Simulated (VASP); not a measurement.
# RbMnF3 (Pm-3m) in VASP: a series of runs, part 3 of 3

VASP 6.6.1. Earlier steps stand in the parts before.

### Step 4. Single point, r2SCAN, collinear spin, ferromagnetic start (16.09 Å³/atom)

This run uses another cell than the first one, of 16.09 Å³/atom.

POSCAR

```
RbMnF3
1.0
    4.3168459488      0.0000000000      0.0000000000
    0.0000000000      4.3168459488      0.0000000000
    0.0000000000      0.0000000000      4.3168459488
Rb Mn F
1 1 3
Direct
    0.0000000000      0.0000000000      0.0000000000
    0.5000000000      0.5000000000      0.5000000000
    0.5000000000      0.0000000000      0.5000000000
    0.5000000000      0.5000000000      0.0000000000
    0.0000000000      0.5000000000      0.5000000000
```

INCAR.step1

```
SYSTEM = RbMnF3
PREC     = Accurate       ! precision mode
ENCUT    = 520            ! plane-wave cutoff, eV
ISMEAR   = 0              ! smearing method
SIGMA    = 0.02           ! smearing width, eV
LREAL    = .False.        ! projectors in reciprocal space
LASPH    = .True.         ! aspherical terms in the spheres
NELM     = 150            ! most SCF steps
ISPIN    = 2              ! spin polarisation
MAGMOM   = 0 4.68 0 0 0   ! initial moments
LMAXMIX  = 4              ! l up to which the mixer works
NBANDS   = 34             ! bands
GGA      = PE             ! functional
ALGO     = Normal         ! electronic algorithm
EDIFF    = 1E-4           ! SCF threshold, eV
LWAVE    = .True.         ! write WAVECAR
LCHARG   = .False.        ! write CHGCAR
```

INCAR.step2

```
SYSTEM = RbMnF3
PREC     = Accurate       ! precision mode
ENCUT    = 520            ! plane-wave cutoff, eV
EDIFF    = 1E-6           ! SCF threshold, eV
ISMEAR   = 0              ! smearing method
SIGMA    = 0.02           ! smearing width, eV
LREAL    = .False.        ! projectors in reciprocal space
LASPH    = .True.         ! aspherical terms in the spheres
NELM     = 150            ! most SCF steps
ALGO     = Normal         ! electronic algorithm
ISIF     = 2              ! what is computed and relaxed
LWAVE    = .False.        ! write WAVECAR
LCHARG   = .False.        ! write CHGCAR
ISPIN    = 2              ! spin polarisation
MAGMOM   = 0 4.68 0 0 0   ! initial moments
LORBIT   = 11             ! projections on sites
LMAXMIX  = 4              ! l up to which the mixer works
METAGGA  = R2SCAN         ! meta-GGA
LMIXTAU  = .True.       
NBANDS   = 34             ! bands
ISTART   = 1
```

KPOINTS

```
regular mesh
0
Gamma
  6 6 6
  0 0 0
```

Potentials or basis: VASP PAW PBE potentials, release 64 (Rb_sv, Mn_pv, F).

On the command line:

```bash
cat potpaw_PBE.64/Rb_sv/POTCAR potpaw_PBE.64/Mn_pv/POTCAR potpaw_PBE.64/F/POTCAR > POTCAR
cp INCAR.step1 INCAR
mpirun -np 1 vasp_std > vasp.out
cp INCAR.step2 INCAR
mpirun -np 1 vasp_std > vasp.out
```

OUTCAR:

```text
SYSTEM = RbMnF3
   PREC = Accurate
   ENCUT = 520
   EDIFF = 1E-6
   ISMEAR = 0
   LREAL = .False.
   LASPH = .True.
   NELM = 150
   ISIF = 2
   ISPIN = 2
   LORBIT = 11
   METAGGA = R2SCAN
   ISTART = 1

 ion  position               nearest neighbor table
   1  0.000  0.000  0.000-   3 3.05   4 3.05   5 3.05   3 3.05   5 3.05   4 3.05   5 3.05   5 3.05
                             3 3.05   4 3.05   3 3.05   4 3.05   2 3.74   2 3.74   2 3.74   2 3.74
   2  0.500  0.500  0.500-   3 2.16   4 2.16   5 2.16   4 2.16   3 2.16   5 2.16   1 3.74   1 3.74
                             1 3.74   1 3.74   1 3.74   1 3.74   1 3.74   1 3.74
   3  0.500  0.000  0.500-   2 2.16   2 2.16   1 3.05   1 3.05   1 3.05   1 3.05
   4  0.500  0.500  0.000-   2 2.16   2 2.16   1 3.05   1 3.05   1 3.05   1 3.05
   5  0.000  0.500  0.500-   2 2.16   2 2.16   1 3.05   1 3.05   1 3.05   1 3.05

  LATTYP: Found a simple cubic cell.
 ALAT       =     4.3168459488

  Lattice vectors:

 A1 = (   4.3168459488,   0.0000000000,   0.0000000000)
 A2 = (   0.0000000000,   4.3168459488,   0.0000000000)
 A3 = (   0.0000000000,   0.0000000000,   4.3168459488)

Analysis of symmetry for initial positions (statically):
=====================================================================
 Subroutine PRICEL returns:
 Original cell was already a primitive cell.

 Routine SETGRP: Setting up the symmetry group for a
 simple cubic supercell.

 Subroutine GETGRP returns: Found 48 space group operations
 (whereof 48 operations were pure point group operations)
 out of a pool of 48 trial point group operations.

The static configuration has the point symmetry O_h .

Analysis of symmetry for dynamics (positions and initial velocities):
=====================================================================
 Subroutine PRICEL returns:
 Original cell was already a primitive cell.

 Routine SETGRP: Setting up the symmetry group for a
 simple cubic supercell.

 Subroutine GETGRP returns: Found 48 space group operations
 (whereof 48 operations were pure point group operations)
 out of a pool of 48 trial point group operations.

The dynamic configuration has the point symmetry O_h .

Analysis of structural, dynamic, and magnetic symmetry:
=====================================================================
 Subroutine PRICEL returns:
 Original cell was already a primitive cell.

 Routine SETGRP: Setting up the symmetry group for a
 simple cubic supercell.

 Subroutine GETGRP returns: Found 48 space group operations
 (whereof 48 operations were pure point group operations)
 out of a pool of 48 trial point group operations.

The overall configuration has the point symmetry O_h .

 Subroutine INISYM returns: Found 48 space group operations
 (whereof 48 operations are pure point group operations),
 and found     1 'primitive' translations

----------------------------------------------------------------------------------------

                                     Primitive cell

  volume of cell :      80.4451

  direct lattice vectors                    reciprocal lattice vectors
     4.316845949  0.000000000  0.000000000     0.231650611  0.000000000  0.000000000
     0.000000000  4.316845949  0.000000000     0.000000000  0.231650611  0.000000000
[... 87 lines left out ...]
   LREAL  =      F    real-space projection
   EDIFFG = 0.1E-04   stopping-criterion for IOM
   NSW    =      0    number of steps for IOM
   IBRION =     -1    ionic relax: 0-MD 1-quasi-New 2-CG
   NFREE  =      0    steps in history (QN), initial steepest desc. (CG)
   ISIF   =      2    stress and relaxation
   ISYM   =      2    0-nonsym 1-usesym 2-fastsym
   POTIM  = 0.5000    time-step for ionic-motion
   TEBEG  =    0.0;   TEEND  =   0.0 temperature during run
   PSTRESS=    0.0 pullay stress
   NELECT =      43.0000    total number of electrons
   NUPDOWN=      -1.0000    fix difference up-down
   EMIN   =  10.00;   EMAX   =-10.00  energy-range for DOS
   EFERMI =   0.00;   METHOD = LEGACY
   ISMEAR =     0;   SIGMA  =   0.02  broadening in eV -4-tet -1-fermi 0-gaus
   EFERMI_NEDOS =   21; number of points for ismear=-14 and -15
   IALGO  =     38    algorithm
   IMIX   =      4    mixing-type and parameters
     AMIX     =   0.40;   BMIX     =  1.00
     AMIX_MAG =   1.60;   BMIX_MAG =  1.00
  volume/ion in A,a.u.               =      16.09       108.57
  Fermi-wavevector in a.u.,A,eV,Ry     =   1.328611  2.510710 24.017093  1.765207
  Thomas-Fermi vector in A             =   2.457835
   LORBIT       =     11    0 simple, 1 ext, 2 COOP (PROOUT), +10 PAW based schemes
   METAGGA = R2SCAN    functional components
   LHFCALC =     F    Hartree Fock is set to
   AEXX    =    0.0000 exact exchange contribution
   IVDW    =     0    specifies the selected vdW correction
   LEPSILON=     F    determine dielectric tensor
   LRPA    =     F    only Hartree local field effects (RPA)
 spin polarized calculation
 Gauss-broadening in eV      SIGMA  =   0.02
  energy-cutoff  :      520.00
  volume of cell :       80.45
 maximum number of plane-waves:      2192
   NGX = 17   NGY = 17   NGZ = 17

 number of electron      42.9999988 magnetization       5.0000013

 Free energy of the ion-electron system (eV)
  ---------------------------------------------------
  ext. energy  EPLUGINS =         0.00000000
  ---------------------------------------------------
  free energy    TOTEN  =       -52.99745743 eV

  energy without entropy =      -52.99745743  energy(sigma->0) =      -52.99745743

 E-fermi :   1.7909     XC(G=0):  -9.8285

 val. band max:        1.6858445032   @ k =   0.5000   0.5000   0.5000
 cond. band min:       4.1506282188   @ k =   0.0000   0.0000   0.0000
 fundamental gap:      2.4647837156
 Fermi energy:         1.7909286497

 spin component 1

 k-point     1 :       0.0000    0.0000    0.0000
  band No.  band energies     occupation
      1     -50.2830      1.00000
      2     -50.2830      1.00000
      3     -50.2830      1.00000
      4     -25.3889      1.00000
      5     -23.0678      1.00000
      6     -22.7898      1.00000
[... 709 lines left out ...]
     32      12.7612      0.00000
     33      12.7612      0.00000
 Fermi energy:         1.7909286497

 spin component 2

 k-point     1 :       0.0000    0.0000    0.0000
  band No.  band energies     occupation
      1     -43.7429      1.00000
      2     -43.7429      1.00000
      3     -43.7429      1.00000
      4     -25.3873      1.00000
      5     -22.9311      1.00000
      6     -22.6482      1.00000
[... 709 lines left out ...]
     32      13.0257      0.00000
     33      13.0257      0.00000
 [bands above 33 left out]

------------------------ aborting loop because EDIFF is reached ----------------------------------------

  FORCE on cell =-STRESS in cart. coord.  units (eV):
  Direction    XX          YY          ZZ          XY          YZ          ZX
  --------------------------------------------------------------------------------------
  -------------------------------------------------------------------------------------
  Total       -1.8059729     -1.8059729     -1.8059729     -0.0000000      0.0000000     -0.0000000
  in kB      -35.9684864    -35.9684864    -35.9684864     -0.0000000      0.0000000     -0.0000000
  external PRESSURE =     -35.9684864 kB  Pullay stress =       0.0000000 kB

 VOLUME and BASIS-vectors are now :
 -----------------------------------------------------------------------------
  energy-cutoff  :      520.00
  volume of cell :       80.45
      direct lattice vectors                 reciprocal lattice vectors
     4.316845949  0.000000000  0.000000000     0.231650611  0.000000000  0.000000000
     0.000000000  4.316845949  0.000000000     0.000000000  0.231650611  0.000000000
     0.000000000  0.000000000  4.316845949     0.000000000  0.000000000  0.231650611

 POSITION                                       TOTAL-FORCE (eV/Angst)
 -----------------------------------------------------------------------------------
      0.00000      0.00000      0.00000         0.000000      0.000000      0.000000
      2.15842      2.15842      2.15842         0.000000      0.000000      0.000000
      2.15842      0.00000      2.15842         0.000000      0.000000      0.000000
      2.15842      2.15842      0.00000         0.000000      0.000000      0.000000
      0.00000      2.15842      2.15842         0.000000      0.000000      0.000000
 -----------------------------------------------------------------------------------
    total drift:                                0.000000     -0.000000     -0.000000

  FREE ENERGIE OF THE ION-ELECTRON SYSTEM (eV)
  ---------------------------------------------------
  free  energy   TOTEN  =       -52.9974574311 eV

  energy  without entropy=      -52.9974574311  energy(sigma->0) =      -52.99745743

 total charge

# of ion       s       p       d       tot
------------------------------------------
    1        1.938   5.414   0.017   7.368
    2        0.155   6.125   4.923  11.203
    3        1.735   4.380   0.000   6.116
    4        1.735   4.380   0.000   6.116
    5        1.735   4.380   0.000   6.116
--------------------------------------------------
tot          7.299  24.680   4.940  36.918

 magnetization (x)

# of ion       s       p       d       tot
------------------------------------------
    1       -0.000  -0.001  -0.000  -0.001
    2        0.023   0.020   4.595   4.638
    3        0.006   0.047   0.000   0.053
    4        0.006   0.047   0.000   0.053
    5        0.006   0.047   0.000   0.053
--------------------------------------------------
tot          0.040   0.161   4.595   4.795
```

It took 2.5 min on 1 thread of Intel Xeon Platinum 8488C (Sapphire Rapids), shared host; peak memory 0.26 GiB.

Results:

```yaml
Free_energy: -52.9975 eV
Pressure: -3.6 GPa
Band_gap_on_the_k_mesh: 2.46 eV (least direct gap 3.72 eV)
Net_moment: 5.00 μB per cell
Site_moments: Rb -0.00; Mn +4.64; F +0.05 μB
Valence_electrons_inside_the_program's_atomic_spheres: Rb 7.37; Mn 11.20; F 6.12
```

Caveat: the cell stands under tension; the PAW data sets were made with another functional, which shifts forces and pressure a little; a cell with one magnetic atom can't hold antiferromagnetic order, which such compounds often take.
